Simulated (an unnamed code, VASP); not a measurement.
# LiC in two plane-wave programs

Aim: how closely do two programs agree when they are given the same cell, functional and k mesh? The cell is taken from a series of VASP runs on this material, whose earlier steps may have relaxed, scaled or displaced it; both programs get it as it stands.

Program: the unnamed code. Level of theory: plane waves, with VASP 6.6.1 beside it; relaxation of cell and atoms at LDA and relaxation of cell and atoms at PBEsol with D3(BJ). Results are calculated unless marked as measured.

## Step 1: The structure

Symmetry: Immm, No. 71, orthorhombic system. The conventional cell has a = 3.495 Å, b = 4.734 Å, c = 5.184 Å, α = 90.00°, β = 90.00°, γ = 90.00°. Nearest to C lie 1 C at 1.25 Å and 6 Li at 2.14 to 2.30 Å. Nearest to Li lie 6 C at 2.14 to 2.30 Å. Farther neighbours are not listed.

## Step 2: unnamed code: relaxation of cell and atoms, LDA

The unnamed code runs on its default PAW (the set named soft_2) files.

The relaxed volume is the usual yardstick between codes: its relative difference is about their pressure difference at one cell divided by the bulk modulus.

Input file input.yaml:

```yaml
crystal:
  lattice:
    - [-1.7474081504, 2.3672209961, 2.5921241866]
    - [1.7474081504, -2.3672209961, 2.5921241866]
    - [1.7474081504, 2.3672209961, -2.5921241866]
  atoms:
    - { symbol: C, position: [0.8680238576, 0.0, 0.8680238576] }
    - { symbol: C, position: [0.1319761424, 0.0, 0.1319761424] }
    - { symbol: Li, position: [0.2612512851, 0.7612512851, 0.5] }
    - { symbol: Li, position: [0.7387487149, 0.2387487149, 0.5] }
hamiltonian:
  xc: lda
  pseudopotentials: { kind: paw }
kpoints:
  mp_grid: { grid: [8, 8, 8] }
scf:
  occupations: { method: gaussian, width: 0.03 }
relax:
  f_tol: 0.01
  max_steps: 60
  cell: { stress_tol: 0.05 }
output:
  forces: true
  stress: true
  write_density: true
  write_potential: true
  elf: true
  volumetric_format: npy
```

The run is started by

```
$ dft run input.yaml --threads 4 --pin off --max-ram 9216MiB --backend cpu --events-out ev --progress --plain --runs-dir out
```

Numbers of over 12 decimals in the logs are rounded to 6 here.

The program printed:

```text
Engine: dft, x86_64-unknown-linux-gnu
Pseudopotentials: kind: paw
Pseudopotential: C, paw, valence charge 4, recommended cutoff 420 eV (normal), C.paw
Pseudopotential: Li, paw, valence charge 3, recommended cutoff 420 eV (normal), Li.paw
Functional definition: SPW92
  exchange = slater_x
  correlation = pw_c
Crystal: 4 atoms, lattice volume = 42.889 Å³
Basis set: ecut = 420 eV, 839 PW (Γ)
Bands: 11, of which v1, the nominal top of the filled ones, is band 7 counted from 1 (6 counted from 0)
Symmetry: 8 space group operations
Space group: Immm (ITA 71), of the structure as read, at distance tolerance 3.5e-5 Å
k-points: 95 of 512
Non-local potential: C, projectors of the file, l = 0: 2, l = 1: 2, l = 2: 1
Non-local potential: Li, projectors of the file, l = 0: 3, l = 1: 2, l = 2: 1
PAW form: soft (Blöchl's): semilocal exchange-correlation on the pseudo side does not see the compensation charge
PAW frozen core: C, regenerated for the run's functional, and the local potential with it (the file was generated under x = pbe(κ = 0.804, μ = 0.219515), c = pbe(β = 0.066725))
PAW one-centre angular grid: C, 110 points (default); XC on 64 Gauss nodes
PAW one-centre angular grid: Li, 110 points (default); XC on 64 Gauss nodes
Initial density: superposition of atomic densities (neutral atoms: chi_scale 0, normalization atom), corrected by the library's trained network
Initial wavefunctions: pseudopotential atomic-orbital guess
Functional: x = slater, c = lda
SCF iter   1: F=—  HF=-889.058278 eV  |F-HF|=—  |Δ(HF+E_count)|=         —  Δρ=7.73e-3  dr2=2.23e-2  ethr=1.77e-3  ⟨swp⟩=4.3  Hψ=5710  notcnv=0
preconditioner: auto → none  [insulator: Δε(μ)=2.983 eV  Ē_g=11.211 eV  σ=0.030 eV  W_gap=1.00  n_scr=12 (ndim 8)  ℏωp=17.9 eV  f_vac=0.008  D(μ)=0.00/eV (n_scr^D=0)  ε∞_Penn≈3.6]
SCF iter   2: F=—  HF=-889.043613 eV  |F-HF|=—  |Δ(HF+E_count)|=   1.47e-2  Δρ=2.95e-3  dr2=2.21e-3  ethr=1.59e-4  ⟨swp⟩=3.0  Hψ=2827  notcnv=0
SCF iter   3: F=—  HF=-889.041276 eV  |F-HF|=—  |Δ(HF+E_count)|=   2.34e-3  Δρ=3.46e-4  dr2=4.47e-5  ethr=1.58e-5  ⟨swp⟩=2.1  Hψ=1993  notcnv=0
SCF iter   4: F=—  HF=-889.041252 eV  |F-HF|=—  |Δ(HF+E_count)|=   2.36e-5  Δρ=7.35e-5  dr2=1.08e-6  ethr=3.19e-7  ⟨swp⟩=2.6  Hψ=1631  notcnv=0
iter 5 did not close the SCF: its close was put off for the readings that it lacked (scf_convergence_deferred on its scf_iter line)
SCF iter   5: F=-889.041252 eV  HF=-889.041252 eV  |F-HF|=1.09e-8  |Δ(HF+E_count)|=   6.26e-7  Δρ=7.20e-6  dr2=1.67e-8  ethr=7.71e-9  ⟨swp⟩=2.4  Hψ=1669  notcnv=0
SCF iter   6: F=-889.041252 eV  HF=-889.041252 eV  |F-HF|=4.14e-11  |Δ(HF+E_count)|=   7.03e-9  Δρ=9.35e-7  dr2=1.42e-10  ethr=1.19e-10  ⟨swp⟩=5.1  Hψ=5282  notcnv=0
SCF 1 converged in 6 iterations: F = -889.041252 eV  dr2 = 1.42e-10
  greatest PAW one-centre occupation: 1.000 electrons in one spin orbital (limit 2), on the Li atom at site 3 (counted from 0), in its partial waves of l = 0
relax step   1: F+E_penalty+E_count = -889.04125161 eV  Δ(F+E_penalty+E_count) = +0.000e0 eV  max|allowed force component| = 9.205e-2 eV/Å  Δτ_max = 0.0000 Å  P = +0.123 GPa  Ω = 42.889 Å³  (6 SCF iters, dr2 threshold 1.00e-7 eV, accepted)
[...]
relax step   2: F+E_penalty+E_count = -889.04122826 eV  Δ(F+E_penalty+E_count) = +2.334e-5 eV  max|allowed force component| = 1.374e-2 eV/Å  Δτ_max = 0.0010 Å  P = +0.098 GPa  Ω = 42.993 Å³  energy of the carried Pulay correction = -1.922e-4 eV  (6 SCF iters, dr2 threshold 4.00e-7 eV, accepted)
[...]
relax step   3: F+E_penalty+E_count = -889.04110091 eV  Δ(F+E_penalty+E_count) = +1.274e-4 eV  max|allowed force component| = 4.290e-3 eV/Å  Δτ_max = 0.0004 Å  P = +0.015 GPa  Ω = 43.082 Å³  energy of the carried Pulay correction = -3.560e-4 eV  (6 SCF iters, accepted)
[...]
relax step   4: F+E_penalty+E_count = -889.04143990 eV  Δ(F+E_penalty+E_count) = -3.390e-4 eV  max|allowed force component| = 3.976e-3 eV/Å  Δτ_max = 0.0000 Å  P = +0.027 GPa  Ω = 43.082 Å³  stress off target by 3.03e-2 GPa  SCF on the basis re-selected at this cell (its energy is not comparable with the rows above)  (8 SCF iters)
basis re-selected at this cell: Δ(F+E_penalty+E_count) = -3.390e-4 eV, ΔP = +0.012 GPa vs the last step (what re-selecting the basis moved, of the pressure what is left beyond the Pulay correction that the steps carried, after the strain that the cell walked since its last selection, with what the two solves' SCF thresholds leave and, on support functions, any second-order correction that the steps lacked; it is no m [...]
SCF converged after 8 iterations
Free energy (F): -889.041440 eV
Harris-Foulkes:  -889.041440 eV  (|F-HF|=2.27e-13)
Internal energy: -889.041440 eV  (E = F + TS)
E sigma→0 (E₀):  -889.041440 eV
Fermi energy:    2.854084 eV
--- Per-component energies (eV) ---
  E_band       = -186.841065
  E_kinetic    = 219.623174
  E_local      = -512.031046  (includes V_loc(G=0)·N_el)
  E_nonlocal   = -7.199957
  E_hartree    = 147.424636
  E_xc         = -115.597806
  E_vxc        = -144.893341  (∫ρ·V_xc dr)
  E_paw        = -219.982641  (= ΣΔE_a)
  E_vpaw       = -37.189196  (= ΣTr[D̂ρ^β])
  E_aug_tail   = 0.000029  (compensation charges beyond the density's cutoff)
  E_ewald      = -401.403494
  E_core_change = 0.125665  (= ΣΔE_core)
  E_smearing   = -0.000000  (= −TS)
  E_closure    = -0.000000  (closes the sum)
  Σ components = -889.041440   (vs F -889.041440, Δ=0.00e0)
--- Forces (eV/Å), atoms counted from 1 ---
  atom   1  C      0.00000000    -0.00397577     0.00000000
  atom   2  C      0.00000000     0.00397577     0.00000000
  atom   3  Li     0.00000000     0.00000000    -0.00029982
  atom   4  Li     0.00000000     0.00000000     0.00029982
  max |Σ_I F_I| component: 5.42e-20 eV/Å
--- Stress (GPa, compression-positive) ---
        0.019920       0.000000       0.000000
        0.000000       0.030294       0.000000
        0.000000       0.000000       0.030203
  P = ⅓ Tr σ = 0.0268 GPa (0.268 kbar)
--- Band table (eV; the first three rows and the last of 95) ---
  k-point 0: bands = [... 3 lower, -0.6610, -0.6172, 0.9531, 1.0789, 4.3839, 7.8622, 9.4257, 11.3943]
  k-point 1: bands = [... 3 lower, -1.2486, -0.0413, 0.7128, 0.8556, 4.7659, 7.2891, 9.7425, 11.0501]
  k-point 2: bands = [... 3 lower, -1.6824, -0.1245, 0.2473, 0.8448, 5.6263, 6.0445, 10.2882, 11.3712]
  k-point 94: bands = [... 3 lower, -2.7650, -0.9494, 0.1008, 0.3865, 8.6133, 9.2292, 9.2329, 11.1782]
--- Relaxed structure (3 steps of the walk, 3 accepted, 1 SCFs on fresh bases) ---
  F+E_penalty+E_count = -889.04143990 eV   max|allowed force component| = 3.976e-3 eV/Å   (the final SCF, on the basis selected at the relaxed cell)
  cell:  # Å, volume = 43.0817 Å³
    - [-1.750666, 2.370532, 2.595275]
    - [1.750666, -2.370532, 2.595275]
    - [1.750666, 2.370532, -2.595275]
  atoms:
    - { symbol: C, position: [0.868311, 0.0, 0.868311] }
    - { symbol: C, position: [0.131689, 0.0, 0.131689] }
    - { symbol: Li, position: [0.261230, 0.761230, 0.500000] }
    - { symbol: Li, position: [0.738770, 0.238770, 0.500000] }
```

Run time: 2.5 s. Hardware: 4 threads of Intel Xeon Platinum 8375C at 2.90GHz (Ice Lake), shared host; peak memory 0.43 GiB; 8.4 s of CPU time.

## Step 3: VASP: relaxation of cell and atoms, LDA

The same cell, functional (in two slightly different forms), mesh and smearing now go to VASP, with its own data sets and cutoff.

Lines of VASP's logs that name or quote its potential files are left out.

Input file INCAR:

```
SYSTEM = LiC
PREC = Accurate
ENCUT = 650
EDIFF = 1E-06
NELM = 100
ISMEAR = 0
SIGMA = 0.03
LREAL = .FALSE.
ALGO = Normal
GGA = CA
NBANDS = 13
LORBIT = 11
LWAVE = .FALSE.
LCHARG = .FALSE.
KPAR = 4
IBRION = 2
NSW = 50
ISIF = 3
EDIFFG = -0.004
```

Input file POSCAR:

```
LiC
1.0
   -1.7474081504      2.3672209961      2.5921241866
    1.7474081504     -2.3672209961      2.5921241866
    1.7474081504      2.3672209961     -2.5921241866
C Li
2 2
Direct
    0.8680238576      0.0000000000      0.8680238576
    0.1319761424      0.0000000000      0.1319761424
    0.2612512851      0.7612512851      0.5000000000
    0.7387487149      0.2387487149      0.5000000000
```

Input file KPOINTS:

```
Automatic mesh
0
Gamma
8 8 8
0 0 0
```

The projector-augmented-wave data sets are C and Li_sv (LDA family, release 64).

The run is started by

```
$ mpirun -np 4 vasp_std
```

The program printed:

```text
[banner, memory and clock lines left out]
running    4 mpi-ranks, on    1 nodes
 distrk:  each k-point on    1 cores,    4 groups
 distr:  one band on    1 cores,    1 groups

 POSCAR found type information on POSCAR C Li
 POSCAR found :  2 types and       4 ions
 LDA part: xc-table for (Slater(with rela. corr.)+CA(PZ))
 , standard interpolation
 POSCAR, INCAR and KPOINTS ok, starting setup
 FFT: planning ... GRIDC
 FFT: planning ... GRID_SOFT
 FFT: planning ... GRID
 WAVECAR not read
 entering main loop
       N       E                     dE             d eps       ncg     rms          rms(c)
DAV:   1     0.447441354408E+02    0.44744E+02   -0.69878E+03  2470   0.124E+03
DAV:   2    -0.188791699036E+02   -0.63623E+02   -0.60165E+02  3052   0.237E+02
DAV:   3    -0.266124664108E+02   -0.77333E+01   -0.76913E+01  4763   0.559E+01
DAV:   4    -0.267762764045E+02   -0.16381E+00   -0.16374E+00  3209   0.112E+01
DAV:   5    -0.267800856356E+02   -0.38092E-02   -0.38090E-02  3935   0.134E+00    0.804E+00
DAV:   6    -0.243742497942E+02    0.24058E+01   -0.32141E+00  2683   0.111E+01    0.358E+00
DAV:   7    -0.241362208403E+02    0.23803E+00   -0.11091E+00  3304   0.671E+00    0.164E+00
DAV:   8    -0.241358095979E+02    0.41124E-03   -0.15311E-01  3099   0.256E+00    0.394E-01
DAV:   9    -0.241298745429E+02    0.59351E-02   -0.19431E-02  3078   0.863E-01    0.144E-01
DAV:  10    -0.241301129581E+02   -0.23842E-03   -0.14808E-03  3356   0.280E-01    0.385E-02
DAV:  11    -0.241300685806E+02    0.44377E-04   -0.28548E-04  3280   0.119E-01    0.154E-02
DAV:  12    -0.241300679481E+02    0.63256E-06   -0.19523E-05  3356   0.337E-02    0.717E-03
DAV:  13    -0.241300676291E+02    0.31892E-06   -0.51513E-06  3184   0.148E-02
   1 F= -.24130068E+02 E0= -.24130068E+02  d E =-.241301E+02
 curvature:   0.00 expect dE= 0.000E+00 dE for cont linesearch  0.000E+00
 trial: gam= 0.00000 g(F)=  0.127E-06 g(S)=  0.119E-05 ort = 0.000E+00 (trialstep = 0.100E+01)
 search vector abs. value=  0.131E-05
 reached required accuracy - stopping structural energy minimisation
```

From OUTCAR (step 3):

```text
ion  position               nearest neighbor table
   1  0.868  0.000  0.868-   2 1.25   4 2.14   3 2.14   3 2.30   4 2.30   4 2.30   3 2.30
   2  0.132  0.000  0.132-   1 1.25   4 2.14   3 2.14   3 2.30   4 2.30   3 2.30   4 2.30
   3  0.261  0.761  0.500-   1 2.14   2 2.14   1 2.30   2 2.30   2 2.30   1 2.30   4 2.48
   4  0.739  0.239  0.500-   1 2.14   2 2.14   2 2.30   2 2.30   1 2.30   1 2.30   3 2.48

  LATTYP: Found a body centered orthorhombic cell.
 ALAT       =     3.4948163008
 B/A-ratio  =     1.3547041059
 C/A-ratio  =     1.4834108368

 Subroutine GETGRP returns: Found  8 space group operations
 (whereof  8 operations were pure point group operations)

The static configuration has the point symmetry D_2h.

 Found     95 irreducible k-points:

   k-points           NKPTS =     95   k-points in BZ     NKDIM =     95   number of bands    NBANDS=     13

   dimension x,y,z NGX =    36 NGY =   36 NGZ =   36
   dimension x,y,z NGXF=    72 NGYF=   72 NGZF=   72

   ENCUT  =  650.0 eV  47.77 Ry    6.91 a.u.   8.15  8.15  8.15*2*pi/ulx,y,z

   NELECT =      14.0000    total number of electrons

 k-points in reciprocal lattice and weights: Automatic mesh
   0.00000000  0.00000000  0.00000000       0.002
   0.12500000  0.00000000  0.00000000       0.008
   0.25000000  0.00000000  0.00000000       0.008
   0.37500000 -0.00000000  0.00000000       0.008
   0.50000000  0.00000000  0.00000000       0.004
   0.00000000  0.12500000  0.00000000       0.008
   0.12500000  0.12500000  0.00000000       0.016
   0.25000000  0.12500000  0.00000000       0.016
   0.37500000  0.12500000  0.00000000       0.016
[...]
-0.37500000 -0.37500000  0.37500000       0.004
   0.50000000  0.50000000  0.50000000       0.002

 average (electrostatic) potential at core
       1 -55.8792       2 -55.8792       3 -64.5404       4 -64.5404

 E-fermi :   0.4499

 k-point     1 :       0.0000    0.0000    0.0000
  band No.  band energies     occupation
    ...
      3     -12.0228      2.00000
      4      -1.7998      2.00000
      5      -1.7329      2.00000
      6      -0.1781      2.00000
      7      -0.0491      2.00000
      8       3.2330      0.00000
      9       6.7295      0.00000
     10       8.3128      0.00000
     11      10.3053      0.00000
     12      10.7641      0.00000
    ...

 k-point     2 :       0.1250    0.0000    0.0000
  band No.  band energies     occupation
    ...
      3     -11.9937      2.00000
      4      -2.4968      2.00000
      5      -1.2039      2.00000
      6      -0.2839      2.00000
      7      -0.1161      2.00000
      8       3.6691      0.00000
      9       6.7084      0.00000
     10       8.4275      0.00000
     11      10.0653      0.00000
     12      10.8583      0.00000
    ...

 k-point     3 :       0.2500    0.0000    0.0000
  band No.  band energies     occupation
    ...
      3     -11.9214      2.00000
      4      -3.2485      2.00000
      5      -0.8331      2.00000
      6      -0.4351      2.00000
      7      -0.2692      2.00000
      8       4.6138      0.00000
      9       6.6068      0.00000
     10       8.6882      0.00000
     11       9.6738      0.00000
     12      11.3785      0.00000
    ...

  Total       -0.0057109      0.0032274     -0.0074479      0.0000000      0.0000000      0.0000000
  in kB       -0.2133389      0.1205646     -0.2782246      0.0000000      0.0000000      0.0000000
  external PRESSURE =      -0.1236663 kB  Pullay stress =       0.0000000 kB

  energy-cutoff  :      650.00
  volume of cell :       42.89
      direct lattice vectors                 reciprocal lattice vectors
    -1.747408150  2.367220996  2.592124187     0.000000000  0.211218133  0.192891993
     1.747408150 -2.367220996  2.592124187     0.286138072  0.000000000  0.192891993
     1.747408150  2.367220996 -2.592124187     0.286138072  0.211218133  0.000000000

 POSITION                                       TOTAL-FORCE (eV/Angst)
 -----------------------------------------------------------------------------------
      0.00000      4.10961      0.00000        -0.000000      0.000431     -0.000000
      0.00000      0.62483      0.00000        -0.000000     -0.000431     -0.000000
      1.74741      0.00000      1.35439         0.000000      0.000000     -0.001063
      0.00000      2.36722      1.23773        -0.000000     -0.000000      0.001063
 -----------------------------------------------------------------------------------
    total drift:                                0.000000      0.000000     -0.000000

  FREE ENERGIE OF THE ION-ELECTRON SYSTEM (eV)
  ---------------------------------------------------
  free  energy   TOTEN  =       -24.1300676291 eV

  energy  without entropy=      -24.1300676291  energy(sigma->0) =      -24.13006763

 reached required accuracy - stopping structural energy minimisation

 total charge
# of ion       s       p       d       tot
------------------------------------------
    1        0.922   1.625   0.000   2.547
    2        0.922   1.625   0.000   2.547
    3        2.026   0.087   0.000   2.113
    4        2.026   0.087   0.000   2.113
--------------------------------------------------
tot          5.896   3.424   0.000   9.320

[... 3 further parts left out ...]
```

CONTCAR:

```
LiC
   1.00000000000000
    -1.7474081504000001    2.3672209960999999    2.5921241866000000
     1.7474081504000001   -2.3672209960999999    2.5921241866000000
     1.7474081504000001    2.3672209960999999   -2.5921241866000000
  C               Li
     2     2
Direct
     0.8680238576000008    0.0000000000000000    0.8680238576000008
     0.1319761423999992    0.0000000000000000    0.1319761423999992
     0.2612512851000020    0.7612512851000020    0.5000000000000000
     0.7387487148999980    0.2387487148999980    0.5000000000000000
```

The run keeps the 8 symmetry operations of its start, so it cannot find a distortion of lower symmetry.

## Step 4: Differences

Known differences besides the potentials themselves: the two LDA forms differ slightly; both relaxations stop at a tolerance, which leaves soft axes loose, and VASP keeps its plane-wave basis; the cutoff is 420 eV in the unnamed code and 650 eV in VASP; VASP's log shows a relativistic correction to its local exchange, the unnamed code's none; the unnamed code adds a Pulay correction to the stress that steers its cell, VASP none. Total energies have different zeros and are not compared.

Both answers:

```
                                         quantity  unnamed  VASP  difference
                                      volume (Å³)   43.08  42.89     +0.45 %
edge a after relaxation, in the typed setting (Å)   3.927  3.921     +0.14 %
```

The walks stopped with 0.03 GPa left in the unnamed code and -0.01 GPa in VASP; each walk ends within a tolerance, so the volume difference is uncertain by about these residues over the bulk modulus, most in soft cells.

[end of part 1 of 2]

[Lines on the potential files, build, host, timing and source positions are cut from VASP's logs without a mark.]

[Logs are printed without paths, hosts, clocks, repeated set-up lines and the standing remarks that a program may print on its own settings, such as how far it seeks lower states.]

[Hosts, paths, dates, database ids (printed as entryN), source tags and the programs' standing remarks are cut or masked in the printed files.]
